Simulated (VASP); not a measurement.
# Nb3Pd (Cmmm) in VASP: a series of runs, part 2 of 3

VASP 6.6.1. Earlier steps stand in the parts before.

## Step 3: Single point, PBEsol (16.64 Å³/atom)

This run uses another cell than the first one, of 16.64 Å³/atom.

INCAR

```
SYSTEM = Nb3Pd
PREC     = Accurate       ! precision mode
ENCUT    = 520            ! plane-wave cutoff, eV
EDIFF    = 1E-7           ! SCF threshold, eV
ISMEAR   = -1             ! smearing method
SIGMA    = 0.05           ! smearing width, eV
LREAL    = .FALSE.        ! projectors in reciprocal space
LASPH    = .TRUE.         ! aspherical terms in the spheres
NELM     = 100            ! most SCF steps
ALGO     = Fast           ! electronic algorithm
ISIF     = 2              ! what is computed and relaxed
LWAVE    = .FALSE.        ! write WAVECAR
LCHARG   = .TRUE.         ! write CHGCAR
GGA      = PS             ! functional
LELF     = .TRUE.         ! ELF
LVHAR    = .TRUE.       
NBANDS   = 32             ! bands
```

KPOINTS

```
Automatic mesh
0
G
  10 10 3
  0 0 0
```

POSCAR

```
Nb3Pd
1.0
    1.6993113197     -2.1873944387      0.0000000000
    1.6993113197      2.1873944387      0.0000000000
    0.0000000000      0.0000000000      8.9540406352
Pd Nb
1 3
Direct
    0.0000000000      0.0000000000      0.0000000000
    0.5000000000      0.5000000000      0.2397943000
    0.0000000000      0.0000000000      0.5000000000
    0.5000000000      0.5000000000      0.7602057000
```

Potentials or basis: VASP PAW PBE potentials, release 64 (Pd, Nb_sv).

Started as:

```
> cat potpaw_PBE.64/Pd/POTCAR potpaw_PBE.64/Nb_sv/POTCAR > POTCAR
> mpirun -np 1 vasp_std > vasp.out
```

OUTCAR:

```text
SYSTEM = Nb3Pd
   PREC = Accurate
   ENCUT = 520
   EDIFF = 1E-7
   ISMEAR = -1
   LREAL = .FALSE.
   LASPH = .TRUE.
   NELM = 100
   ISIF = 2
   GGA = PS

 ion  position               nearest neighbor table
   1  0.000  0.000  0.000-   2 2.74   4 2.74   2 2.74   4 2.74   2 3.07   4 3.07   2 3.07   4 3.07

   2  0.500  0.500  0.240-   1 2.74   1 2.74   3 2.88   3 2.88   1 3.07   1 3.07
   3  0.000  0.000  0.500-   2 2.88   4 2.88   2 2.88   4 2.88
   4  0.500  0.500  0.760-   1 2.74   1 2.74   3 2.88   3 2.88   1 3.07   1 3.07

  LATTYP: Found a base centered orthorhombic cell.
 ALAT       =     3.3986226394
 B/A-ratio  =     1.2872240733
 C/A-ratio  =     2.6346086592

  Lattice vectors:

 A1 = (   1.6993113197,  -2.1873944387,   0.0000000000)
 A2 = (   1.6993113197,   2.1873944387,   0.0000000000)
 A3 = (   0.0000000000,   0.0000000000,   8.9540406352)

Analysis of symmetry for initial positions (statically):
=====================================================================
 Subroutine PRICEL returns:
 Original cell was already a primitive cell.

 Routine SETGRP: Setting up the symmetry group for a
 base centered orthorhombic supercell.

 Subroutine GETGRP returns: Found  8 space group operations
 (whereof  8 operations were pure point group operations)
 out of a pool of  8 trial point group operations.

The static configuration has the point symmetry D_2h.

Analysis of symmetry for dynamics (positions and initial velocities):
=====================================================================
 Subroutine PRICEL returns:
 Original cell was already a primitive cell.

 Routine SETGRP: Setting up the symmetry group for a
 base centered orthorhombic supercell.

 Subroutine GETGRP returns: Found  8 space group operations
 (whereof  8 operations were pure point group operations)
 out of a pool of  8 trial point group operations.

The dynamic configuration has the point symmetry D_2h.

[... 120 lines left out ...]
   IMIX   =      4    mixing-type and parameters
     AMIX     =   0.40;   BMIX     =  1.00
     AMIX_MAG =   1.60;   BMIX_MAG =  1.00
  volume/ion in A,a.u.               =      16.64       112.30
  Fermi-wavevector in a.u.,A,eV,Ry     =   1.478168  2.793333 29.728470  2.184981
  Thomas-Fermi vector in A             =   2.592482
   LORBIT       =      0    0 simple, 1 ext, 2 COOP (PROOUT), +10 PAW based schemes
   GGA     = PS    functional components
   LHFCALC =     F    Hartree Fock is set to
   AEXX    =    0.0000 exact exchange contribution
   IVDW    =     0    specifies the selected vdW correction
   LEPSILON=     F    determine dielectric tensor
   LRPA    =     F    only Hartree local field effects (RPA)
 non-spin polarized calculation
 RMM-DIIS sequential band-by-band and
  energy-cutoff  :      520.00
  volume of cell :       66.57
 maximum number of plane-waves:      1808
 NGX is ok and might be reduce to    24
   NGX = 11   NGY = 11   NGZ = 33

 number of electron      49.0000003 magnetization

 Free energy of the ion-electron system (eV)
  ---------------------------------------------------
  ext. energy  EPLUGINS =         0.00000000
  ---------------------------------------------------
  free energy    TOTEN  =       -39.53087509 eV

  energy without entropy =      -39.50387182  energy(sigma->0) =      -39.51737346

 E-fermi :  11.4613     XC(G=0): -12.9697

 val. band max:       11.4573532328   @ k =  -0.3000   0.2000   0.3333
 cond. band min:      11.4727567637   @ k =   0.2000   0.2000   0.0000
 fundamental gap:      0.0154035309
 Fermi energy:        11.4612574715

 k-point     1 :       0.0000    0.0000    0.0000
  band No.  band energies     occupation
      1     -43.0437      2.00000
      2     -43.0222      2.00000
      3     -42.6555      2.00000
      4     -19.5143      2.00000
      5     -19.2041      2.00000
      6     -18.5989      2.00000
[... 829 lines left out ...]
     31      15.2470      0.00000
     32      15.5559      0.00000

 [... further k-points ...]

------------------------ aborting loop because EDIFF is reached ----------------------------------------

  FORCE on cell =-STRESS in cart. coord.  units (eV):
  Direction    XX          YY          ZZ          XY          YZ          ZX
  --------------------------------------------------------------------------------------
  -------------------------------------------------------------------------------------
  Total        0.2769519      0.0049624     -0.0239670      0.0000000      0.0000000      0.0000000
  in kB        6.6660090      0.1194411     -0.5768668      0.0000000      0.0000000      0.0000000
  external PRESSURE =       2.0695278 kB  Pullay stress =       0.0000000 kB

 VOLUME and BASIS-vectors are now :
 -----------------------------------------------------------------------------
  energy-cutoff  :      520.00
  volume of cell :       66.57
      direct lattice vectors                 reciprocal lattice vectors
     1.699311320 -2.187394439  0.000000000     0.294236844 -0.228582459  0.000000000
     1.699311320  2.187394439  0.000000000     0.294236844  0.228582459  0.000000000
     0.000000000  0.000000000  8.954040635     0.000000000  0.000000000  0.111681423

 POSITION                                       TOTAL-FORCE (eV/Angst)
 -----------------------------------------------------------------------------------
      0.00000      0.00000      0.00000        -0.000000      0.000000      0.000000
      1.69931      0.00000      2.14713         0.000000      0.000000     -0.012111
      0.00000      0.00000      4.47702        -0.000000      0.000000      0.000000
      1.69931      0.00000      6.80691         0.000000      0.000000      0.012111
 -----------------------------------------------------------------------------------
    total drift:                                0.000000     -0.000000     -0.000000

  FREE ENERGIE OF THE ION-ELECTRON SYSTEM (eV)
  ---------------------------------------------------
  free  energy   TOTEN  =       -39.5308750858 eV

  energy  without entropy=      -39.5038718246  energy(sigma->0) =      -39.51737346
```

OSZICAR:

```text
N       E                     dE             d eps       ncg     rms          rms(c)
DAV:   1     0.590424491869E+03    0.59042E+03   -0.26002E+04  3992   0.158E+03
DAV:   2     0.528280446240E+01   -0.58514E+03   -0.56457E+03  4584   0.621E+02
DAV:   3    -0.392374046455E+02   -0.44520E+02   -0.42658E+02  7264   0.125E+02
[... 33 lines left out ...]
RMM:  37    -0.395308740682E+02   -0.24873E-06   -0.15933E-06  4274   0.578E-03    0.476E-02
RMM:  38    -0.395308742040E+02   -0.13583E-06   -0.11953E-06  3777   0.503E-03    0.477E-02
RMM:  39    -0.395308743430E+02   -0.13896E-06   -0.11005E-06  4032   0.484E-03    0.481E-02
RMM:  40    -0.395308746866E+02   -0.34356E-06   -0.87798E-07  4281   0.583E-03    0.479E-02
RMM:  41    -0.395308751837E+02   -0.49717E-06   -0.12723E-06  4456   0.534E-03    0.483E-02
RMM:  42    -0.395308750858E+02    0.97933E-07   -0.63579E-07  3765   0.453E-03
   1 F= -.39530875E+02 E0= -.39517373E+02  d E =-.270033E-01
```

stdout:

```text
POSCAR found type information on POSCAR PdNb
 POSCAR found :  2 types and       4 ions
[... 43 lines left out ...]
 num prob  num prob  num prob  num prob  num prob  num prob  num prob  num prob  num prob  num prob  num prob  num prob  num prob  num prob  num prob  num prob  num prob  num prob  num prob  num prob WARNING in EDDRMM: call to ZHEGV failed, returncode =   8  4     17
 num prob  num prob  num prob  num prob  num prob  num prob  num prob  num prob  num prob  num prob  num prob  num prob  num prob  num prob  num prob  num prob  num prob  num prob  num prob  num prob  num prob  num prob  num prob  num prob  num prob  num prob  num prob  num prob  num prob  num prob  num prob  num prob  num prob  num prob  num prob  num prob  num prob  num prob  num prob  num prob  num prob  num prob  num prob  num prob  num prob  num prob  num prob  num prob  num prob  num prob  num prob  num prob  num prob  num prob  num prob  num prob  num prob  num prob  num prob  num prob  num prob  num prob  num prob
```

Wall time 6.1 min (1 thread of Intel Xeon Platinum 8488C (Sapphire Rapids), shared host); peak memory 0.26 GiB.

Results:

```yaml
Free_energy: -39.5309 eV
Pressure: 0.2 GPa
Largest_force: 0.012 eV/Å
Band_gap_on_the_k_mesh: zero (an odd number of electrons rules out a gap without spin polarisation)
```

Forces on the atoms (eV/Å):
```
Pd   0.000  0.000  0.000
Nb   0.000  0.000 -0.012
Nb   0.000  0.000  0.000
Nb   0.000  0.000  0.012
```

Stress tensor (GPa, compression positive):
```
 0.67  0.00  0.00
 0.00  0.01  0.00
 0.00  0.00 -0.06
```

Caveat: the PAW data sets were made with another functional, which shifts forces and pressure a little.

(Continued in part 3 of 3.)
